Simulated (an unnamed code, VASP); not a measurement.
# Mn3Si: VASP beside the unnamed code

Aim: how closely do two programs agree when they are given the same cell, functional and k mesh? The cell is taken from a series of VASP runs on this material, whose earlier steps may have relaxed, scaled or displaced it; both programs get it as it stands.

Program: the unnamed code. Level of theory: plane waves, with VASP 6.6.1 beside it; relaxation of cell and atoms at PBEsol and relaxation of cell and atoms at PBEsol with D3(BJ). Results are calculated unless marked as measured.

### 1. Set-up

The structure is cubic, space group Fm-3m (No. 225). The conventional cell has a = 5.565 Å, b = 5.565 Å, c = 5.565 Å, α = 90.00°, β = 90.00°, γ = 90.00°. Nearest to Mn lie 4 Si at 2.41 Å and 4 Mn at 2.41 Å. Nearest to Mn lie 8 Mn at 2.41 Å and 6 Si at 2.78 Å. Nearest to Si lie 14 Mn at 2.41 to 2.78 Å. Farther neighbours are not listed.

### 2. The unnamed code: relaxation of cell and atoms, PBEsol

The unnamed code runs on its default PAW (the set named soft_2) files.

The relaxed volume is the usual yardstick between codes: its relative difference is about their pressure difference at one cell divided by the bulk modulus.

File input.yaml:

```yaml
crystal:
  lattice:
    - [0.0, 2.7826019526, 2.7826019526]
    - [2.7826019526, 0.0, 2.7826019526]
    - [2.7826019526, 2.7826019526, 0.0]
  atoms:
    - { symbol: Mn, position: [0.75, 0.75, 0.75], spin: 4.0 }
    - { symbol: Mn, position: [0.25, 0.25, 0.25], spin: -4.0 }
    - { symbol: Mn, position: [0.5, 0.5, 0.5], spin: 4.0 }
    - { symbol: Si, position: [0.0, 0.0, 0.0] }
hamiltonian:
  xc: pbesol
  pseudopotentials: { kind: paw }
magnetization:
  spin_polarized: true
kpoints:
  mp_grid: { grid: [12, 12, 12] }
scf:
  occupations: { method: methfessel_paxton, width: 0.15 }
relax:
  f_tol: 0.01
  max_steps: 60
  cell: { stress_tol: 0.05 }
output:
  forces: true
  stress: true
```

Launch:

```console
dft run input.yaml --threads 4 --pin off --max-ram 9216MiB --backend cpu --events-out ev --progress --plain --runs-dir out
```

Numbers of over 12 decimals in the logs are rounded to 6 here.

Output:

```text
Engine: dft, aarch64-unknown-linux-gnu
Pseudopotentials: kind: paw
Pseudopotential: Mn, paw, valence charge 15, recommended cutoff 420 eV (normal), Mn.paw
Pseudopotential: Si, paw, valence charge 4, recommended cutoff 420 eV (normal), Si.paw
Functional definition: PBEsol
  exchange = pbesol_x
  correlation = pbesol_c
Crystal: 4 atoms, lattice volume = 43.091 Å³
Basis set: ecut = 420 eV, 869 PW (Γ), exchange–correlation on 54×54×54 points (8 copies of the dense FFT grid, shifted against one another)
Bands: 37, of which v1, the nominal top of the filled ones, is band 25 counted from 1 (24 counted from 0)
Symmetry: 24 space group operations
Space group: F-43m (ITA 216), of the structure as read, at distance tolerance 3.5e-5 Å
Magnetic group: BNS 216.74 (UNI 1576), of the structure as read, at distance tolerance 3.5e-5 Å
k-points: 72 of 1728 (time reversal used)
Non-local potential: Mn, projectors of the file, l = 0: 3, l = 1: 2, l = 2: 3, l = 3: 1
Non-local potential: Si, projectors of the file, l = 0: 2, l = 1: 2, l = 2: 2
PAW form: soft (Blöchl's): semilocal exchange-correlation on the pseudo side does not see the compensation charge
PAW frozen core: Mn, regenerated for the run's functional, and the local potential with it (the file was generated under x = pbe(κ = 0.804, μ = 0.219515), c = pbe(β = 0.066725))
PAW frozen core: Si, regenerated for the run's functional, and the local potential with it (the file was generated under x = pbe(κ = 0.804, μ = 0.219515), c = pbe(β = 0.066725))
PAW one-centre angular grid: Mn, 590 points (default); XC on 64 Gauss nodes
PAW one-centre angular grid: Si, 110 points (default); XC on 64 Gauss nodes
Initial density: superposition of atomic densities (chi_scale 0.1, normalization cell)
Starting moments: Σ|m| = 12 μB on 3 of 4 sites
Initial wavefunctions: pseudopotential atomic-orbital guess
Functional: x = pbesol(κ = 0.804, μ = 0.123457), c = pbesol(β = 0.046)
SCF iter   1: F=—  HF=-12223.475319 eV  |F-HF|=—  |Δ(HF+E_count)|=         —  Δρ=1.04e-1 (↑1.04e-1 ↓1.01e-1)  dr2=3.90e0  dr2_m=3.00e0  M=3.071 μB ∫|m|=9.028 μB  β_m=0.30  ethr=3.10e-3  ⟨swp⟩=5.2  Hψ=19504  notcnv=0  defer=6
Mixer restart at iter 1: flushing history
preconditioner: auto → Kerker (q_TF=auto, 2.787 Å⁻¹)  [metal: Δε(μ)=0.004 eV  Ē_g=9.150 eV  σ=0.150 eV  W_gap=0.02  n_scr=14 (ndim 8)  ℏωp=28.3 eV  f_vac=0.000  D(μ)=4.91/eV (n_scr^D=64)]
spin=Collinear: Kerker preconditioning applied to the charge; magnetization (m = ρ↑ − ρ↓) channel mixes plain (no charge-response kernel on spin).
SCF iter   2: F=—  HF=-12223.183617 eV  |F-HF|=—  |Δ(HF+E_count)|=   2.92e-1  Δρ=6.56e-2 (↑6.41e-2 ↓6.56e-2)  dr2=5.16e-1  dr2_m=1.52e0  M=3.019 μB ∫|m|=8.868 μB  β_m=0.49  ethr=3.10e-3  ⟨swp⟩=3.1  Hψ=9605  notcnv=0  defer=747
SCF iter   3: F=—  HF=-12226.439277 eV  |F-HF|=—  |Δ(HF+E_count)|=    3.26e0  Δρ=5.08e-2 (↑4.74e-2 ↓5.08e-2)  dr2=1.63e-1  dr2_m=9.26e-1  M=2.794 μB ∫|m|=7.906 μB  β_m=0.75  ethr=1.05e-3  ⟨swp⟩=2.3  Hψ=7186  notcnv=0  defer=747
SCF iter   4: F=—  HF=-12229.988262 eV  |F-HF|=—  |Δ(HF+E_count)|=         —  Δρ=1.45e-1 (↑1.45e-1 ↓1.25e-1)  dr2=2.82e-1  dr2_m=7.15e0  M=1.394 μB ∫|m|=3.820 μB  β_m=0.75  ethr=3.32e-4  ⟨swp⟩=2.1  Hψ=9028  notcnv=0  defer=763
Mixer restart at iter 4: flushing history
SCF iter   5: F=—  HF=-12229.424856 eV  |F-HF|=—  |Δ(HF+E_count)|=   5.63e-1  Δρ=6.65e-2 (↑5.71e-2 ↓6.65e-2)  dr2=1.54e-1  dr2_m=1.47e0  M=1.241 μB ∫|m|=3.440 μB  β_m=0.87  ethr=3.32e-4  ⟨swp⟩=2.8  Hψ=10504  notcnv=0  defer=778
SCF iter   6: F=—  HF=-12229.590646 eV  |F-HF|=—  |Δ(HF+E_count)|=   1.66e-1  Δρ=4.94e-2 (↑4.94e-2 ↓2.44e-2)  dr2=9.60e-1  dr2_m=2.84e-1  M=1.141 μB ∫|m|=2.977 μB  β_m=0.70  ethr=3.14e-4  ⟨swp⟩=3.0  Hψ=11514  notcnv=0  defer=784
SCF iter   7: F=—  HF=-12229.280133 eV  |F-HF|=—  |Δ(HF+E_count)|=   3.11e-1  Δρ=9.42e-3 (↑9.42e-3 ↓8.69e-3)  dr2=8.07e-3  dr2_m=2.87e-2  M=1.127 μB ∫|m|=3.399 μB  β_m=0.85  ethr=3.14e-4  ⟨swp⟩=3.0  Hψ=10922  notcnv=0  defer=788
SCF iter   8: F=—  HF=-12229.283649 eV  |F-HF|=—  |Δ(HF+E_count)|=   3.52e-3  Δρ=5.38e-3 (↑2.79e-3 ↓5.38e-3)  dr2=1.32e-2  dr2_m=2.53e-3  M=1.108 μB ∫|m|=3.460 μB  β_m=0.71  ethr=1.65e-5  ⟨swp⟩=2.0  Hψ=10536  notcnv=0  defer=794
[...]
iteration 12: the input's own smearing fills from here on; a Gaussian of 0.15 eV has filled iterations ahead of it
[...]
SCF iter  20: F=-12229.255961 eV  HF=-12229.255961 eV  |F-HF|=6.81e-8  |Δ(HF+E_count)|=   2.37e-8  S|Δr|=    0.00e0  Δρ=1.01e-5 (↑1.01e-5 ↓5.12e-6)  dr2=7.65e-8  dr2_m=6.87e-9  M=1.059 μB ∫|m|=3.585 μB  ethr=2.04e-10  ⟨swp⟩=3.1  Hψ=17373  notcnv=0
SCF 1 converged in 20 iterations: F = -12229.255961 eV  dr2 = 7.65e-8
  greatest PAW one-centre occupation: 1.001 electrons in one spin orbital (limit 2), on the Mn atom at site 2 (counted from 0), in its partial waves of l = 1
relax step   1: F+E_penalty+E_count = -12229.25596052 eV  Δ(F+E_penalty+E_count) = +0.000e0 eV  max|allowed force component| = 7.402e-17 eV/Å  Δτ_max = 0.0000 Å  P = -0.031 GPa  Ω = 43.091 Å³  (20 SCF iters, dr2 threshold 1.00e-7 eV, accepted)
Initial density: handed on by an earlier stage of this run
Starting moments: Σ|m| = 12 μB on 3 of 4 sites; this step starts from the density that it was given
Initial wavefunctions: pseudopotential atomic-orbital guess (no wavefunctions were taken with the density)
iter 1 solved again at ethr=2.26e-7 eV; its pass at ethr=3.10e-3 eV (dr2=1.11e-4 eV) is discarded
SCF iter   1: F=—  HF=-12229.255958 eV  |F-HF|=—  |Δ(HF+E_count)|=         —  Δρ=1.06e-5 (↑1.06e-5 ↓5.16e-6)  dr2=8.34e-8  dr2_m=7.34e-9  M=1.059 μB ∫|m|=3.585 μB  β_m=0.30  ethr=2.26e-7  ⟨swp⟩=3.1  Hψ=33278  notcnv=0
eigensolver tolerance schedule: the retry pair's looser diagonalisation over-reported the residual by 1325.66 of it (diagonalisation noise at 0.11 of the residual, at the tolerance the schedule requests for it); recorded, not acted on — ethr = c·dr2/N_el stays at c = 1.0e-1
preconditioner: auto → Kerker (q_TF=auto, 2.787 Å⁻¹)  [metal: Δε(μ)=0.013 eV  Ē_g=8.257 eV  σ=0.150 eV  W_gap=0.07  n_scr=14 (ndim 8)  ℏωp=28.3 eV  f_vac=0.000  D(μ)=3.96/eV (n_scr^D=58)]
spin=Collinear: Kerker preconditioning applied to the charge; magnetization (m = ρ↑ − ρ↓) channel mixes plain (no charge-response kernel on spin).
SCF iter   2: F=—  HF=-12229.255961 eV  |F-HF|=—  |Δ(HF+E_count)|=   2.78e-6  S|Δr|=    0.00e0  Δρ=1.33e-5 (↑1.33e-5 ↓8.55e-6)  dr2=2.16e-7  dr2_m=2.97e-9  M=1.059 μB ∫|m|=3.585 μB  β_m=0.30  ethr=1.70e-10  ⟨swp⟩=2.3  Hψ=8567  notcnv=0
SCF iter   3: F=—  HF=-12229.255961 eV  |F-HF|=—  |Δ(HF+E_count)|=   1.00e-8  S|Δr|=    0.00e0  Δρ=3.23e-6 (↑3.23e-6 ↓1.81e-6)  dr2=2.22e-9  dr2_m=1.80e-9  M=1.059 μB ∫|m|=3.585 μB  β_m=0.51  ethr=1.70e-10  ⟨swp⟩=1.0  Hψ=5330  notcnv=0
SCF iter   4: F=—  HF=-12229.255961 eV  |F-HF|=—  |Δ(HF+E_count)|=   1.42e-9  S|Δr|=    0.00e0  Δρ=1.66e-6 (↑1.66e-6 ↓7.50e-7)  dr2=1.36e-9  dr2_m=2.82e-10  M=1.059 μB ∫|m|=3.585 μB  β_m=0.50  ethr=4.54e-12  ⟨swp⟩=1.8  Hψ=6603  notcnv=0
SCF iter   5: F=—  HF=-12229.255961 eV  |F-HF|=—  |Δ(HF+E_count)|=  4.98e-10  S|Δr|=    0.00e0  Δρ=3.09e-6 (↑3.09e-6 ↓1.90e-6)  dr2=1.16e-8  dr2_m=2.56e-10  M=1.059 μB ∫|m|=3.585 μB  β_m=0.34  ethr=2.78e-12  ⟨swp⟩=2.4  Hψ=7475  notcnv=0  recentre
SCF iter   6: F=—  HF=-12229.255961 eV  |F-HF|=—  |Δ(HF+E_count)|=  5.20e-10  S|Δr|=    0.00e0  Δρ=8.51e-7 (↑8.51e-7 ↓6.13e-7)  dr2=3.61e-10  dr2_m=1.36e-10  M=1.059 μB ∫|m|=3.585 μB  β_m=0.48  ethr=2.78e-12  ⟨swp⟩=2.0  Hψ=5873  notcnv=0
SCF iter   7: F=—  HF=-12229.255961 eV  |F-HF|=—  |Δ(HF+E_count)|=  6.91e-11  S|Δr|=    0.00e0  Δρ=6.33e-7 (↑6.33e-7 ↓1.60e-7)  dr2=1.23e-10  dr2_m=5.23e-11  M=1.059 μB ∫|m|=3.585 μB  β_m=0.74  ethr=1.00e-12  ⟨swp⟩=1.0  Hψ=5328  notcnv=0
SCF iter   8: F=-12229.255961 eV  HF=-12229.255961 eV  |F-HF|=1.82e-11  |Δ(HF+E_count)|=  3.64e-12  S|Δr|=    0.00e0  Δρ=1.94e-7 (↑1.24e-7 ↓1.94e-7)  dr2=2.42e-11  dr2_m=5.87e-12  M=1.059 μB ∫|m|=3.585 μB  ethr=1.00e-12  ⟨swp⟩=3.0  Hψ=17690  notcnv=0
the starting moments were not kept: 1 of 3 ended reversed and 2 kept their direction, counting a site from 0.1 of the cell's largest site moment. The largest reversed, site 0 (counted from 0, in the order of the report's site_moments_mub), started with +4.0 μB and closes at -5.9e-1 μB in its sphere.
SCF 2 converged in 8 iterations: F = -12229.255961 eV  dr2 = 2.42e-11
relax step   2: F+E_penalty+E_count = -12229.25596058 eV  Δ(F+E_penalty+E_count) = -6.745e-8 eV  max|allowed force component| = 8.095e-17 eV/Å  Δτ_max = 0.0000 Å  P = -0.031 GPa  Ω = 43.091 Å³  stress off target by 3.14e-2 GPa  SCF on the basis re-selected at this cell (its energy is not comparable with the rows above)  (8 SCF iters)
basis re-selected at this cell: Δ(F+E_penalty+E_count) = -6.745e-8 eV, ΔP = -0.000 GPa vs the last step (what re-selecting the basis moved, of the pressure what is left beyond the Pulay correction that the steps carried, after the strain that the cell walked since its last selection, with what the two solves' SCF thresholds leave and, on support functions, any second-order correction that the steps lacked; it is no m [...]
SCF converged after 8 iterations
Stability not checked: this state was not tested for a lower state beside it, because cold or Methfessel-Paxton smearing, or corrected tetrahedra, fill the levels in a way that the test cannot read (fill_not_monotonic; see scf.lower_state_search)
Magnetization: 1.0590 μB (25.0295 up, 23.9705 down)
Absolute magnetization: 3.5854 μB (∫|ρ↑−ρ↓|, with the PAW one-centre terms)
Spin contamination: 1.0035 ħ² per cell (⟨S²⟩ above its minimum at these occupations)
Per-site moments (μB) at R_I (Å): [(-0.589303, 0.994044), (-0.589303, 0.994044), (2.161399, 0.994044), (0.029692, 0.994044)]
Free energy (F): -12229.255961 eV
Harris-Foulkes:  -12229.255961 eV  (|F-HF|=1.82e-11)
Internal energy: -12229.255429 eV  (E = F + TS)
E sigma→0 (E₀):  -12229.255828 eV
Entropy (-TS):   -0.000532 eV (-0.133 meV/atom)
Fermi energy:    18.774309 eV
--- Per-component energies (eV) ---
  E_band       = -486.383758
  E_kinetic    = 976.467233
  E_local      = -5491.353830  (includes V_loc(G=0)·N_el)
  E_nonlocal   = 744.803088
  E_hartree    = 2333.204138
  E_xc         = -403.196990
  E_vxc        = -495.269639  (∫ρ·V_xc dr)
  E_paw        = -4304.708689  (= ΣΔE_a)
  E_vpaw       = -887.438838  (= ΣTr[D̂ρ^β])
  E_aug_tail   = -0.000021  (compensation charges beyond the density's cutoff)
  E_ewald      = -6085.010868
  E_core_change = 0.540512  (= ΣΔE_core)
  E_smearing   = -0.000532  (= −TS)
  E_closure    = -0.000000  (closes the sum)
  Σ components = -12229.255961   (vs F -12229.255961, Δ=0.00e0)
--- Forces (eV/Å), atoms counted from 1 ---
  atom   1  Mn    -0.00000000     0.00000000     0.00000000
  atom   2  Mn     0.00000000    -0.00000000    -0.00000000
  atom   3  Mn     0.00000000    -0.00000000     0.00000000
  atom   4  Si    -0.00000000     0.00000000    -0.00000000
  max |Σ_I F_I| component: 9.25e-18 eV/Å
--- Stress (GPa, compression-positive) ---
       -0.031385       0.000000       0.000000
        0.000000      -0.031385      -0.000000
        0.000000      -0.000000      -0.031385
  P = ⅓ Tr σ = -0.0314 GPa (-0.314 kbar)
--- Relaxed structure (1 steps of the walk, 1 accepted, 1 SCFs on fresh bases) ---
  F+E_penalty+E_count = -12229.25596058 eV   max|allowed force component| = 8.095e-17 eV/Å   (the final SCF, on the basis selected at the relaxed cell)
  cell:  # Å, volume = 43.0907 Å³
    - [0.0, 2.7826019526, 2.7826019526]
    - [2.7826019526, 0.0, 2.7826019526]
    - [2.7826019526, 2.7826019526, 0.0]
  atoms:
    - { symbol: Mn, position: [0.750000, 0.750000, 0.750000] }
    - { symbol: Mn, position: [0.250000, 0.250000, 0.250000] }
    - { symbol: Mn, position: [0.500000, 0.500000, 0.500000] }
    - { symbol: Si, position: [0.0, 0.0, 0.0] }
```

Elapsed: 22 s, on 4 threads of Arm Neoverse V1, shared host; peak memory 0.56 GiB; 79 s of CPU time.

(Part 1 of 3 ends here.)

[Lines on the potential files, build, host, timing and source positions are cut from VASP's logs without a mark.]

[Logs are printed without paths, hosts, clocks, repeated set-up lines and the standing remarks that a program may print on its own settings, such as how far it seeks lower states.]

[Hosts, paths, dates, database ids (printed as entryN), source tags and the programs' standing remarks are cut or masked in the printed files.]
